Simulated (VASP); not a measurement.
# FeClO (Pmmn) in VASP: single point with r2SCAN+U

Aim: the single point of FeClO with r2SCAN+U.

Everything below comes from runs of VASP 6.6.1. Logs are shortened: lines on timing, memory, paths and dates and some standing lists are left out, and cuts for length are marked.

### Step 1. The cell of the first run

Symmetry: Pmmn, No. 59, orthorhombic system. The conventional cell has a = 3.331 Å, b = 3.813 Å, c = 7.987 Å, α = 90.00°, β = 90.00°, γ = 90.00°. Fe (site symmetry mm2) has 4 O at 1.98 to 2.12 Å and 2 Cl at 2.39 Å within 2.6 Å. Cl (site symmetry mm2) has 2 Fe at 2.39 Å and 1 O at 3.02 Å within 3.2 Å. Within 2.7 Å of O (site symmetry mm2) lie 4 Fe at 1.98 to 2.12 Å and 4 O at 2.65 Å.

### Step 2. Single point, r2SCAN+U, collinear spin, ferromagnetic start

File POSCAR:

```
FeClO
1.0
    3.8134267500      0.0000000000      0.0000000000
    0.0000000000      7.9870104700      0.0000000000
    0.0000000000      0.0000000000      3.3311997700
Fe Cl O
2 2 2
Direct
    0.2500000000      0.1156800000      0.7500000000
    0.7500000000      0.8843200000      0.2500000000
    0.2500000000      0.3300300000      0.2500000000
    0.7500000000      0.6699700000      0.7500000000
    0.2500000000      0.9516800000      0.2500000000
    0.7500000000      0.0483200000      0.7500000000
```

File INCAR.step1:

```
  PREC = Accurate
  ENCUT = 520
  ISMEAR = 1
  SIGMA = 0.1635
  LREAL = False
  LASPH = True
  NELM = 150
  ISPIN = 2
  MAGMOM = 4 4 0 0 0 0
  LMAXMIX = 4
  LDAU = True
  LDAUTYPE = 2
  LDAUL = 2 -1 -1
  LDAUU = 2.05 0 0
  LDAUJ = 0 0 0
  NBANDS = 34
  GGA = PE
  ALGO = Normal
  EDIFF = 1E-4
  LWAVE = True
  LCHARG = False
```

File INCAR.step2:

```
  PREC = Accurate
  ENCUT = 520
  EDIFF = 1E-6
  ISMEAR = 1
  SIGMA = 0.1635
  LREAL = False
  LASPH = True
  NELM = 150
  ALGO = Normal
  ISIF = 2
  LWAVE = False
  LCHARG = False
  ISPIN = 2
  MAGMOM = 4 4 0 0 0 0
  LORBIT = 11
  LMAXMIX = 4
  LDAU = True
  LDAUTYPE = 2
  LDAUL = 2 -1 -1
  LDAUU = 2.05 0 0
  LDAUJ = 0 0 0
  LDAUPRINT = 1
  METAGGA = R2SCAN
  LMIXTAU = True
  NBANDS = 34
  ISTART = 1
```

File KPOINTS:

```
regular mesh
0
Gamma
  5 3 6
```

Potentials or basis: VASP PAW PBE potentials, release 64 (Fe, Cl, O).

Command:

```console
cat potpaw_PBE.64/Fe/POTCAR potpaw_PBE.64/Cl/POTCAR potpaw_PBE.64/O/POTCAR > POTCAR
cp INCAR.step1 INCAR
mpirun -np 1 vasp_std > vasp.out
cp INCAR.step2 INCAR
mpirun -np 1 vasp_std > vasp.out
```

OUTCAR:

```text
PREC = Accurate
   ENCUT = 520
   EDIFF = 1E-6
   ISMEAR = 1
   LREAL = False
   LASPH = True
   NELM = 150
   ISIF = 2
   ISPIN = 2
   LORBIT = 11
   METAGGA = R2SCAN
   ISTART = 1

 ion  position               nearest neighbor table
   1  0.250  0.116  0.750-   6 1.98   6 1.98   5 2.12   5 2.12   3 2.39   3 2.39
   2  0.750  0.884  0.250-   5 1.98   5 1.98   6 2.12   6 2.12   4 2.39   4 2.39
   3  0.250  0.330  0.250-   1 2.39   1 2.39
   4  0.750  0.670  0.750-   2 2.39   2 2.39
   5  0.250  0.952  0.250-   2 1.98   2 1.98   1 2.12   1 2.12
   6  0.750  0.048  0.750-   1 1.98   1 1.98   2 2.12   2 2.12

  LATTYP: Found a simple orthorhombic cell.
 ALAT       =     3.3311997700
 B/A-ratio  =     1.1447607509
 C/A-ratio  =     2.3976377946

  Lattice vectors:

 A1 = (   0.0000000000,   0.0000000000,   3.3311997700)
 A2 = (   3.8134267500,   0.0000000000,   0.0000000000)
 A3 = (   0.0000000000,   7.9870104700,   0.0000000000)

Analysis of symmetry for initial positions (statically):
=====================================================================
 Subroutine PRICEL returns:
 Original cell was already a primitive cell.

 Routine SETGRP: Setting up the symmetry group for a
 simple orthorhombic supercell.

 Subroutine GETGRP returns: Found  8 space group operations
 (whereof  2 operations were pure point group operations)
 out of a pool of  8 trial point group operations.

The static configuration has the point symmetry S_2 .
 The point group associated with its full space group is D_2h.

Analysis of symmetry for dynamics (positions and initial velocities):
=====================================================================
 Subroutine PRICEL returns:
 Original cell was already a primitive cell.

 Routine SETGRP: Setting up the symmetry group for a
 simple orthorhombic supercell.

 Subroutine GETGRP returns: Found  8 space group operations
 (whereof  2 operations were pure point group operations)
 out of a pool of  8 trial point group operations.

The dynamic configuration has the point symmetry S_2 .
 The point group associated with its full space group is D_2h.

Analysis of structural, dynamic, and magnetic symmetry:
=====================================================================
 Subroutine PRICEL returns:
 Original cell was already a primitive cell.

 Routine SETGRP: Setting up the symmetry group for a
 simple orthorhombic supercell.

 Subroutine GETGRP returns: Found  8 space group operations
 (whereof  2 operations were pure point group operations)
 out of a pool of  8 trial point group operations.

The overall configuration has the point symmetry S_2 .
 The point group associated with its full space group is D_2h.

 Subroutine INISYM returns: Found  8 space group operations
 (whereof  2 operations are pure point group operations),
 and found     1 'primitive' translations

----------------------------------------------------------------------------------------

                                     Primitive cell

  volume of cell :     101.4613

  direct lattice vectors                    reciprocal lattice vectors
     3.813426750  0.000000000  0.000000000     0.262231338  0.000000000  0.000000000
     0.000000000  7.987010470  0.000000000     0.000000000  0.125203291  0.000000000
     0.000000000  0.000000000  3.331199770     0.000000000  0.000000000  0.300192144

  length of vectors
     3.813426750  7.987010470  3.331199770     0.262231338  0.125203291  0.300192144

  position of ions in fractional coordinates (direct lattice)
     0.250000000  0.115680000  0.750000000
     0.750000000  0.884320000  0.250000000
     0.250000000  0.330030000  0.250000000
     0.750000000  0.669970000  0.750000000
     0.250000000  0.951680000  0.250000000
     0.750000000  0.048320000  0.750000000

  ion indices of the primitive-cell ions
   primitive index   ion index
                 1           1
                 2           2
                 3           3
                 4           4
                 5           5
                 6           6
[... 123 lines left out ...]
  0.0000  0.0000  0.9902  0.0000 -0.0292
 -0.0000  0.0000  0.0000  0.9726  0.0000
  0.0000 -0.0000 -0.0292  0.0000  1.0086

spin component  2

  0.0922  0.0000 -0.0000  0.0000 -0.0000
  0.0000  0.2799 -0.0000 -0.0000  0.0000
 -0.0000 -0.0000  0.1289 -0.0000 -0.0992
  0.0000 -0.0000 -0.0000  0.0709  0.0000
 -0.0000  0.0000 -0.0992  0.0000  0.2097

 occupancies and eigenvectors

  o =  0.0622  v =  0.0000  0.0000  0.0000  0.0000  0.0000  0.0000  0.0000  0.8298 -0.0000  0.5580      0.0000  0.0000  0.0000  0.0000  0.0000  0.0000  0.0000  0.0000  0.0000  0.0000
  o =  0.0709  v =  0.0000  0.0000  0.0000  0.0000  0.0000  0.0000 -0.0000  0.0000  1.0000  0.0000      0.0000  0.0000  0.0000  0.0000  0.0000  0.0000  0.0000  0.0000  0.0000  0.0000
  o =  0.0922  v =  0.0000  0.0000  0.0000  0.0000  0.0000  1.0000  0.0000  0.0000  0.0000  0.0000      0.0000  0.0000  0.0000  0.0000  0.0000  0.0000  0.0000  0.0000  0.0000  0.0000
  o =  0.2764  v =  0.0000  0.0000  0.0000  0.0000  0.0000  0.0000 -0.0000 -0.5580 -0.0000  0.8298      0.0000  0.0000  0.0000  0.0000  0.0000  0.0000  0.0000  0.0000  0.0000  0.0000
  o =  0.2799  v =  0.0000  0.0000  0.0000  0.0000  0.0000  0.0000  1.0000 -0.0000 -0.0000  0.0000      0.0000  0.0000  0.0000  0.0000  0.0000  0.0000  0.0000  0.0000  0.0000  0.0000
  o =  0.9688  v =  0.0000  0.0000 -0.8063 -0.0000 -0.5915  0.0000  0.0000  0.0000  0.0000  0.0000      0.0000  0.0000  0.0000  0.0000  0.0000  0.0000  0.0000  0.0000  0.0000  0.0000
  o =  0.9726  v =  0.0000  0.0000 -0.0000  1.0000 -0.0000  0.0000  0.0000  0.0000  0.0000  0.0000      0.0000  0.0000  0.0000  0.0000  0.0000  0.0000  0.0000  0.0000  0.0000  0.0000
  o =  0.9785  v =  1.0000  0.0000  0.0000  0.0000  0.0000  0.0000  0.0000  0.0000  0.0000  0.0000      0.0000  0.0000  0.0000  0.0000  0.0000  0.0000  0.0000  0.0000  0.0000  0.0000
  o =  1.0124  v =  0.0000  1.0000  0.0000 -0.0000  0.0000  0.0000  0.0000  0.0000  0.0000  0.0000      0.0000  0.0000  0.0000  0.0000  0.0000  0.0000  0.0000  0.0000  0.0000  0.0000
  o =  1.0300  v =  0.0000  0.0000  0.5915 -0.0000 -0.8063  0.0000  0.0000  0.0000  0.0000  0.0000      0.0000  0.0000  0.0000  0.0000  0.0000  0.0000  0.0000  0.0000  0.0000  0.0000

atom =   2  type =  1  l = 2

 onsite density matrix

spin component  1

  0.9785  0.0000  0.0000 -0.0000  0.0000
  0.0000  1.0124  0.0000  0.0000 -0.0000
  0.0000  0.0000  0.9902  0.0000 -0.0292
 -0.0000  0.0000  0.0000  0.9726  0.0000
  0.0000 -0.0000 -0.0292  0.0000  1.0086

spin component  2

  0.0922 -0.0000 -0.0000  0.0000 -0.0000
 -0.0000  0.2799 -0.0000 -0.0000  0.0000
 -0.0000 -0.0000  0.1289 -0.0000 -0.0992
  0.0000 -0.0000 -0.0000  0.0709 -0.0000
 -0.0000  0.0000 -0.0992 -0.0000  0.2097

 occupancies and eigenvectors

  o =  0.0622  v =  0.0000  0.0000  0.0000  0.0000  0.0000  0.0000 -0.0000  0.8298  0.0000  0.5580      0.0000  0.0000  0.0000  0.0000  0.0000  0.0000  0.0000  0.0000  0.0000  0.0000
  o =  0.0709  v =  0.0000  0.0000  0.0000  0.0000  0.0000  0.0000  0.0000 -0.0000  1.0000 -0.0000      0.0000  0.0000  0.0000  0.0000  0.0000  0.0000  0.0000  0.0000  0.0000  0.0000
  o =  0.0922  v =  0.0000  0.0000  0.0000  0.0000  0.0000  1.0000  0.0000  0.0000  0.0000  0.0000      0.0000  0.0000  0.0000  0.0000  0.0000  0.0000  0.0000  0.0000  0.0000  0.0000
  o =  0.2764  v =  0.0000  0.0000  0.0000  0.0000  0.0000  0.0000  0.0000 -0.5580  0.0000  0.8298      0.0000  0.0000  0.0000  0.0000  0.0000  0.0000  0.0000  0.0000  0.0000  0.0000
  o =  0.2799  v =  0.0000  0.0000  0.0000  0.0000  0.0000  0.0000  1.0000  0.0000 -0.0000 -0.0000      0.0000  0.0000  0.0000  0.0000  0.0000  0.0000  0.0000  0.0000  0.0000  0.0000
  o =  0.9688  v =  0.0000  0.0000  0.8063  0.0000  0.5915  0.0000  0.0000  0.0000  0.0000  0.0000      0.0000  0.0000  0.0000  0.0000  0.0000  0.0000  0.0000  0.0000  0.0000  0.0000
  o =  0.9726  v =  0.0000 -0.0000 -0.0000  1.0000 -0.0000  0.0000  0.0000  0.0000  0.0000  0.0000      0.0000  0.0000  0.0000  0.0000  0.0000  0.0000  0.0000  0.0000  0.0000  0.0000
  o =  0.9785  v =  1.0000  0.0000  0.0000  0.0000  0.0000  0.0000  0.0000  0.0000  0.0000  0.0000      0.0000  0.0000  0.0000  0.0000  0.0000  0.0000  0.0000  0.0000  0.0000  0.0000
  o =  1.0124  v =  0.0000  1.0000 -0.0000  0.0000 -0.0000  0.0000  0.0000  0.0000  0.0000  0.0000      0.0000  0.0000  0.0000  0.0000  0.0000  0.0000  0.0000  0.0000  0.0000  0.0000
  o =  1.0300  v =  0.0000  0.0000 -0.5915  0.0000  0.8063  0.0000  0.0000  0.0000  0.0000  0.0000      0.0000  0.0000  0.0000  0.0000  0.0000  0.0000  0.0000  0.0000  0.0000  0.0000

 number of electron      42.0000004 magnetization       9.9999996

 Free energy of the ion-electron system (eV)
  ---------------------------------------------------
  ext. energy  EPLUGINS =         0.00000000
  ---------------------------------------------------
  free energy    TOTEN  =       -59.37450156 eV

  energy without entropy =      -59.37781923  energy(sigma->0) =      -59.37560745

 E-fermi :   1.0511     XC(G=0):  -9.9447

 val. band max:        0.9690245356   @ k =   0.4000   0.0000   0.3333
 cond. band min:       2.6160647871   @ k =   0.4000   0.0000   0.0000
 fundamental gap:      1.6470402515
 Fermi energy:         1.0510886598

 spin component 1

 k-point     1 :       0.0000    0.0000    0.0000
  band No.  band energies     occupation
      1     -18.6507      1.00000
      2     -17.3082      1.00000
      3     -14.0368      1.00000
      4     -13.8769      1.00000
      5      -6.4479      1.00000
      6      -6.1068      1.00000
[... 853 lines left out ...]
     32      11.7479      0.00000
     33      12.4067      0.00000
 Fermi energy:         1.0510886598

 spin component 2

 k-point     1 :       0.0000    0.0000    0.0000
  band No.  band energies     occupation
      1     -17.7722      1.00000
      2     -16.1717      1.00000
      3     -13.6611      1.00000
      4     -13.5140      1.00000
      5      -3.7739      1.00000
      6      -3.2460      1.00000
[... 853 lines left out ...]
     32      12.5445      0.00000
     33      13.3347      0.00000
 [bands above 33 left out]

------------------------ aborting loop because EDIFF is reached ----------------------------------------

  FORCE on cell =-STRESS in cart. coord.  units (eV):
  Direction    XX          YY          ZZ          XY          YZ          ZX
  --------------------------------------------------------------------------------------
  -------------------------------------------------------------------------------------
  Total       -0.5006144     -1.4079940     -1.9706184      0.0000000      0.0000000      0.0000000
  in kB       -7.9052128    -22.2336645    -31.1180795      0.0000000      0.0000000      0.0000000
  external PRESSURE =     -20.4189856 kB  Pullay stress =       0.0000000 kB

 VOLUME and BASIS-vectors are now :
 -----------------------------------------------------------------------------
  energy-cutoff  :      520.00
  volume of cell :      101.46
      direct lattice vectors                 reciprocal lattice vectors
     3.813426750  0.000000000  0.000000000     0.262231338  0.000000000  0.000000000
     0.000000000  7.987010470  0.000000000     0.000000000  0.125203291  0.000000000
     0.000000000  0.000000000  3.331199770     0.000000000  0.000000000  0.300192144

 POSITION                                       TOTAL-FORCE (eV/Angst)
 -----------------------------------------------------------------------------------
      0.95336      0.92394      2.49840         0.000000     -0.329416      0.000000
      2.86007      7.06307      0.83280         0.000000      0.329416      0.000000
      0.95336      2.63595      0.83280         0.000000     -0.195244      0.000000
      2.86007      5.35106      2.49840         0.000000      0.195244      0.000000
      0.95336      7.60108      0.83280         0.000000      0.117812      0.000000
      2.86007      0.38593      2.49840         0.000000     -0.117812      0.000000
 -----------------------------------------------------------------------------------
    total drift:                                0.000000      0.000000     -0.000000

  FREE ENERGIE OF THE ION-ELECTRON SYSTEM (eV)
  ---------------------------------------------------
  free  energy   TOTEN  =       -59.3745015627 eV

  energy  without entropy=      -59.3778192285  energy(sigma->0) =      -59.37560745

 total charge

# of ion       s       p       d       tot
------------------------------------------
    1        0.355   0.493   5.723   6.571
    2        0.355   0.493   5.723   6.571
    3        1.612   3.550   0.000   5.161
    4        1.612   3.550   0.000   5.161
    5        1.565   3.493   0.000   5.058
    6        1.565   3.493   0.000   5.058
--------------------------------------------------
tot          7.064  15.071  11.446  33.581

 magnetization (x)

# of ion       s       p       d       tot
------------------------------------------
    1        0.027   0.030   4.180   4.237
    2        0.027   0.030   4.180   4.237
    3        0.010   0.197   0.000   0.207
    4        0.010   0.197   0.000   0.207
    5        0.026   0.386   0.000   0.412
    6        0.026   0.386   0.000   0.412
--------------------------------------------------
tot          0.128   1.226   8.359   9.713
```

Wall time 5.1 min (1 thread of Intel Xeon 6975P-C (Granite Rapids), shared host); peak memory 0.33 GiB.

Results:

```
Free energy                                           : -59.3745 eV
Pressure                                              : -2.0 GPa
Largest force                                         : 0.329 eV/Å
Band gap on the k mesh                                : 1.65 eV (least direct gap 1.85 eV)
Net moment                                            : 10.00 μB per cell
Site moments                                          : Fe +4.24; Cl +0.21; O +0.41 μB
Valence electrons inside the program's atomic spheres : Fe 6.57; Cl 5.16; O 5.06
```

Forces on the atoms (eV/Å):
```
Fe   0.000 -0.329  0.000
Fe   0.000  0.329  0.000
Cl   0.000 -0.195  0.000
Cl   0.000  0.195  0.000
O    0.000  0.118  0.000
O    0.000 -0.118  0.000
```

Levels at points of the mesh, in eV from the valence-band top:
Spin up:
| k point | band 24 | band 25 | band 26 | band 27 | band 28 | band 29 |
| --- | --- | --- | --- | --- | --- | --- |
| (0.00, 0.00, 0.00) | -0.81 | -0.46 | -0.44 | 5.50 | 7.82 | 8.84 |
| (0.00, 0.00, 0.50) | -0.90 | -0.76 | -0.76 | 7.83 | 7.83 | 9.78 |
Spin down:
| k point | band 13 | band 14 | band 15 | band 16 | band 17 | band 18 | band 19 | band 20 |
| --- | --- | --- | --- | --- | --- | --- | --- | --- |
| (0.00, 0.00, 0.00) | -1.30 | -1.14 | -1.03 | -0.45 | 1.67 | 1.77 | 1.91 | 2.23 |
| (0.00, 0.00, 0.50) | -1.55 | -1.55 | -0.86 | -0.86 | 2.08 | 2.08 | 2.18 | 2.18 |

Eigenvalues of the final occupation matrices:
| site | spin | trace | eigenvalues |
| --- | --- | --- | --- |
| site 1 d | 1 | 4.96 | 0.97 0.97 0.98 1.01 1.03 |
| site 1 d | 2 | 0.78 | 0.06 0.07 0.09 0.28 0.28 |
| site 2 d | 1 | 4.96 | 0.97 0.97 0.98 1.01 1.03 |
| site 2 d | 2 | 0.78 | 0.06 0.07 0.09 0.28 0.28 |

Caveat: the PAW data sets were made with another functional, which shifts forces and pressure a little; the run started ferromagnetic, and an antiferromagnetic order may lie lower in energy. A k mesh can miss the band edges.
